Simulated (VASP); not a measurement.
# HfIr3 (Pm-3m) in VASP: further runs, part 2 of 2

VASP 6.6.1. Earlier steps stand in the parts before.

## (3) Single point, PBEsol

INCAR

```
SYSTEM = HfIr3
  PREC = Accurate
  ENCUT = 500
  EDIFF = 1E-6
  ISMEAR = 0
  SIGMA = 0.1
  LREAL = .False.
  LASPH = .True.
  NELM = 120
  ALGO = Normal
  ISIF = 2
  LWAVE = .False.
  LCHARG = .False.
  GGA = PS
  NBANDS = 26
  GGA_COMPAT = .False.
```

KPOINTS

```
Automatic mesh
0
Gamma
  7 7 7
  0 0 0
```

POSCAR

```
HfIr3
1.0
    3.9260000000      0.0000000000      0.0000000000
    0.0000000000      3.9260000000      0.0000000000
    0.0000000000      0.0000000000      3.9260000000
Hf Ir
1 3
Direct
    0.0000000000      0.0000000000      0.0000000000
    0.0000000000      0.5000000000      0.5000000000
    0.5000000000      0.0000000000      0.5000000000
    0.5000000000      0.5000000000      0.0000000000
```

Potentials or basis: VASP PAW PBE potentials, release 64 (Hf_pv, Ir).

The run is started by

```
> cat potpaw_PBE.64/Hf_pv/POTCAR potpaw_PBE.64/Ir/POTCAR > POTCAR
> mpirun -np 1 vasp_std > vasp.out
```

OUTCAR:

```text
SYSTEM = HfIr3
   PREC = Accurate
   ENCUT = 500
   EDIFF = 1E-6
   ISMEAR = 0
   LREAL = .False.
   LASPH = .True.
   NELM = 120
   ISIF = 2
   GGA = PS

 ion  position               nearest neighbor table
   1  0.000  0.000  0.000-   2 2.78   3 2.78   4 2.78   2 2.78   3 2.78   2 2.78   4 2.78   2 2.78
                             3 2.78   4 2.78   3 2.78   4 2.78
   2  0.000  0.500  0.500-   1 2.78   3 2.78   4 2.78   1 2.78   4 2.78   1 2.78   3 2.78   1 2.78
                             3 2.78   4 2.78   4 2.78   3 2.78
   3  0.500  0.000  0.500-   1 2.78   2 2.78   4 2.78   1 2.78   4 2.78   2 2.78   4 2.78   4 2.78
                             1 2.78   2 2.78   1 2.78   2 2.78
   4  0.500  0.500  0.000-   1 2.78   2 2.78   3 2.78   2 2.78   3 2.78   1 2.78   3 2.78   3 2.78
                             1 2.78   2 2.78   2 2.78   1 2.78

  LATTYP: Found a simple cubic cell.
 ALAT       =     3.9260000000

  Lattice vectors:

 A1 = (   3.9260000000,   0.0000000000,   0.0000000000)
 A2 = (   0.0000000000,   3.9260000000,   0.0000000000)
 A3 = (   0.0000000000,   0.0000000000,   3.9260000000)

Analysis of symmetry for initial positions (statically):
=====================================================================
 Subroutine PRICEL returns:
 Original cell was already a primitive cell.

 Routine SETGRP: Setting up the symmetry group for a
 simple cubic supercell.

 Subroutine GETGRP returns: Found 48 space group operations
 (whereof 48 operations were pure point group operations)
 out of a pool of 48 trial point group operations.

The static configuration has the point symmetry O_h .

Analysis of symmetry for dynamics (positions and initial velocities):
=====================================================================
 Subroutine PRICEL returns:
 Original cell was already a primitive cell.

 Routine SETGRP: Setting up the symmetry group for a
 simple cubic supercell.

 Subroutine GETGRP returns: Found 48 space group operations
 (whereof 48 operations were pure point group operations)
 out of a pool of 48 trial point group operations.

The dynamic configuration has the point symmetry O_h .

 Subroutine INISYM returns: Found 48 space group operations
 (whereof 48 operations are pure point group operations),
 and found     1 'primitive' translations

----------------------------------------------------------------------------------------

                                     Primitive cell

  volume of cell :      60.5133

  direct lattice vectors                    reciprocal lattice vectors
     3.926000000  0.000000000  0.000000000     0.254712175  0.000000000  0.000000000
     0.000000000  3.926000000  0.000000000     0.000000000  0.254712175  0.000000000
     0.000000000  0.000000000  3.926000000     0.000000000  0.000000000  0.254712175

  length of vectors
     3.926000000  3.926000000  3.926000000     0.254712175  0.254712175  0.254712175

  position of ions in fractional coordinates (direct lattice)
     0.000000000  0.000000000  0.000000000
     0.000000000  0.500000000  0.500000000
     0.500000000  0.000000000  0.500000000
     0.500000000  0.500000000  0.000000000

  ion indices of the primitive-cell ions
   primitive index   ion index
                 1           1
                 2           2
                 3           3
                 4           4

[... 30 lines left out ...]
  0.285714  0.000000  0.000000      6.000000
  0.428571  0.000000  0.000000      6.000000
  0.142857  0.142857  0.000000     12.000000
  0.285714  0.142857  0.000000     24.000000
[... 12 lines left out ...]
  0.428571  0.428571  0.285714     24.000000
  0.428571  0.428571  0.428571      8.000000
   k-points           NKPTS =     20   k-points in BZ     NKDIM =     20   number of bands    NBANDS=     26
   number of dos      NEDOS =    301   number of ions     NIONS =      4
   total plane-waves  NPLWV =  27000
   dimension x,y,z NGX =    30 NGY =   30 NGZ =   30
   dimension x,y,z NGXF=    60 NGYF=   60 NGZF=   60
   ions per type =               1   3
   NGX,Y,Z   is equivalent  to a cutoff of  12.70, 12.70, 12.70 a.u.
   NGXF,Y,Z  is equivalent  to a cutoff of  25.41, 25.41, 25.41 a.u.
 SYSTEM =  HfIr3
   PREC   = accura    normal or accurate (medium, high low for compatibility)
   ISTART =      0    job   : 0-new  1-cont  2-samecut
   ICHARG =      2    charge: 1-file 2-atom 10-const
   ISPIN  =      1    spin polarized calculation?
   LNONCOLLINEAR =      F non collinear calculations
   LSORBIT =      F    spin-orbit coupling
   LASPH  =      T    aspherical Exc in radial PAW
   ENCUT  =  500.0 eV  36.75 Ry    6.06 a.u.   7.16  7.16  7.16*2*pi/ulx,y,z
   NELM   =    120;   NELMIN=  2; NELMDL= -5     # of ELM steps
   EDIFF  = 0.1E-05   stopping-criterion for ELM
   LREAL  =      F    real-space projection
   EDIFFG = 0.1E-04   stopping-criterion for IOM
   NSW    =      0    number of steps for IOM
   IBRION =     -1    ionic relax: 0-MD 1-quasi-New 2-CG
   NFREE  =      0    steps in history (QN), initial steepest desc. (CG)
   ISIF   =      2    stress and relaxation
   ISYM   =      2    0-nonsym 1-usesym 2-fastsym
   POTIM  = 0.5000    time-step for ionic-motion
   TEBEG  =    0.0;   TEEND  =   0.0 temperature during run
   PSTRESS=    0.0 pullay stress
   NELECT =      37.0000    total number of electrons
   NUPDOWN=      -1.0000    fix difference up-down
   EMIN   =  10.00;   EMAX   =-10.00  energy-range for DOS
   EFERMI =   0.00;   METHOD = LEGACY
   ISMEAR =     0;   SIGMA  =   0.10  broadening in eV -4-tet -1-fermi 0-gaus
   EFERMI_NEDOS =   21; number of points for ismear=-14 and -15
   IALGO  =     38    algorithm
   IMIX   =      4    mixing-type and parameters
     AMIX     =   0.40;   BMIX     =  1.00
     AMIX_MAG =   1.60;   BMIX_MAG =  1.00
  volume/ion in A,a.u.               =      15.13       102.09
  Fermi-wavevector in a.u.,A,eV,Ry     =   1.389500  2.625774 26.268895  1.930709
  Thomas-Fermi vector in A             =   2.513524
   LORBIT       =      0    0 simple, 1 ext, 2 COOP (PROOUT), +10 PAW based schemes
   GGA     = PS    functional components
   LHFCALC =     F    Hartree Fock is set to
   AEXX    =    0.0000 exact exchange contribution
   IVDW    =     0    specifies the selected vdW correction
   LEPSILON=     F    determine dielectric tensor
   LRPA    =     F    only Hartree local field effects (RPA)
 non-spin polarized calculation
 Gauss-broadening in eV      SIGMA  =   0.10
  energy-cutoff  :      500.00
  volume of cell :       60.51
 maximum number of plane-waves:      1551
 NGX is ok and might be reduce to    30
   NGX = 15   NGY = 15   NGZ = 15

 number of electron      36.9999994 magnetization

 Free energy of the ion-electron system (eV)
  ---------------------------------------------------
  ext. energy  EPLUGINS =         0.00000000
  ---------------------------------------------------
  free energy    TOTEN  =       -43.22429984 eV

  energy without entropy =      -43.20986813  energy(sigma->0) =      -43.21708398

 E-fermi :   8.3057     XC(G=0): -13.6037

 val. band max:        8.2684691859   @ k =   0.2857   0.1429   0.1429
 cond. band min:       8.3185986051   @ k =   0.0000   0.0000   0.0000
 fundamental gap:      0.0501294193
 Fermi energy:         8.3057143544

 k-point     1 :       0.0000    0.0000    0.0000
  band No.  band energies     occupation
      1     -21.4900      2.00000
      2     -21.4900      2.00000
      3     -21.4900      2.00000
      4      -1.2867      2.00000
      5       1.8951      2.00000
      6       1.9221      2.00000
[... 569 lines left out ...]
     25      12.8688      0.00000
     26      14.1900      0.00000

------------------------ aborting loop because EDIFF is reached ----------------------------------------

  FORCE on cell =-STRESS in cart. coord.  units (eV):
  Direction    XX          YY          ZZ          XY          YZ          ZX
  --------------------------------------------------------------------------------------
  -------------------------------------------------------------------------------------
  Total       -0.4225901     -0.4225901     -0.4225901      0.0000000      0.0000000     -0.0000000
  in kB      -11.1886839    -11.1886839    -11.1886839      0.0000000      0.0000000     -0.0000000
  external PRESSURE =     -11.1886839 kB  Pullay stress =       0.0000000 kB

 VOLUME and BASIS-vectors are now :
 -----------------------------------------------------------------------------
  energy-cutoff  :      500.00
  volume of cell :       60.51
      direct lattice vectors                 reciprocal lattice vectors
     3.926000000  0.000000000  0.000000000     0.254712175  0.000000000  0.000000000
     0.000000000  3.926000000  0.000000000     0.000000000  0.254712175  0.000000000
     0.000000000  0.000000000  3.926000000     0.000000000  0.000000000  0.254712175

 POSITION                                       TOTAL-FORCE (eV/Angst)
 -----------------------------------------------------------------------------------
      0.00000      0.00000      0.00000         0.000000      0.000000      0.000000
      0.00000      1.96300      1.96300         0.000000      0.000000      0.000000
      1.96300      0.00000      1.96300         0.000000      0.000000      0.000000
      1.96300      1.96300      0.00000         0.000000      0.000000      0.000000
 -----------------------------------------------------------------------------------
    total drift:                                0.000000      0.000000     -0.000000

  FREE ENERGIE OF THE ION-ELECTRON SYSTEM (eV)
  ---------------------------------------------------
  free  energy   TOTEN  =       -43.2242998385 eV

  energy  without entropy=      -43.2098681308  energy(sigma->0) =      -43.21708398
```

OSZICAR:

```text
N       E                     dE             d eps       ncg     rms          rms(c)
DAV:   1     0.315062327262E+03    0.31506E+03   -0.16925E+04  1040   0.136E+03
DAV:   2    -0.254611112257E+02   -0.34052E+03   -0.32408E+03  1044   0.422E+02
DAV:   3    -0.450977203240E+02   -0.19637E+02   -0.18710E+02  1332   0.930E+01
DAV:   4    -0.457082913198E+02   -0.61057E+00   -0.60616E+00  1228   0.170E+01
DAV:   5    -0.457249208098E+02   -0.16629E-01   -0.16603E-01  1282   0.258E+00    0.758E+01
DAV:   6    -0.436807615936E+02    0.20442E+01   -0.57412E+00  1368   0.209E+01    0.346E+01
DAV:   7    -0.432934162361E+02    0.38735E+00   -0.12037E+00  1286   0.612E+00    0.146E+01
DAV:   8    -0.432324724433E+02    0.60944E-01   -0.39718E-01  1318   0.568E+00    0.313E+00
DAV:   9    -0.432255358407E+02    0.69366E-02   -0.31580E-02  1208   0.172E+00    0.196E+00
DAV:  10    -0.432243146454E+02    0.12212E-02   -0.34834E-03  1218   0.308E-01    0.258E-01
DAV:  11    -0.432243029238E+02    0.11722E-04   -0.20199E-04  1250   0.108E-01    0.419E-02
DAV:  12    -0.432243003211E+02    0.26027E-05   -0.14399E-05  1340   0.289E-02    0.113E-02
DAV:  13    -0.432242998385E+02    0.48264E-06   -0.77498E-07   652   0.738E-03
   1 F= -.43224300E+02 E0= -.43217084E+02  d E =-.144317E-01
```

stdout:

```text
POSCAR found type information on POSCAR HfIr
 POSCAR found :  2 types and       4 ions
 scaLAPACK will be used
 -----------------------------------------------------------------------------
|                                                                             |
|                                                                             |
|     You enforced a specific xc type in the INCAR file but a different       |
|     I HOPE YOU KNOW WHAT YOU ARE DOING!                                     |
|                                                                             |
 -----------------------------------------------------------------------------

 LDA part: xc-table for (Slater+PW92), standard interpolation
 POSCAR, INCAR and KPOINTS ok, starting setup
 FFT: planning ... GRIDC
 FFT: planning ... GRID_SOFT
 FFT: planning ... GRID
 WAVECAR not read
 entering main loop
```

Run time: 47 s. Hardware: 1 thread of Intel Xeon 8259CL, shared host; peak memory 0.18 GiB.

What came out:

* Free energy: -43.2243 eV
* Pressure: -1.1 GPa
* Band gap on the k mesh: zero (an odd number of electrons rules out a gap without spin polarisation)

Caveat: the PAW data sets were made with another functional, which shifts forces and pressure a little; spin-orbit coupling is left out, which moves the levels of the heavy elements.

The gap in the log of VASP goes by the Fermi energy; the results here count the filled bands.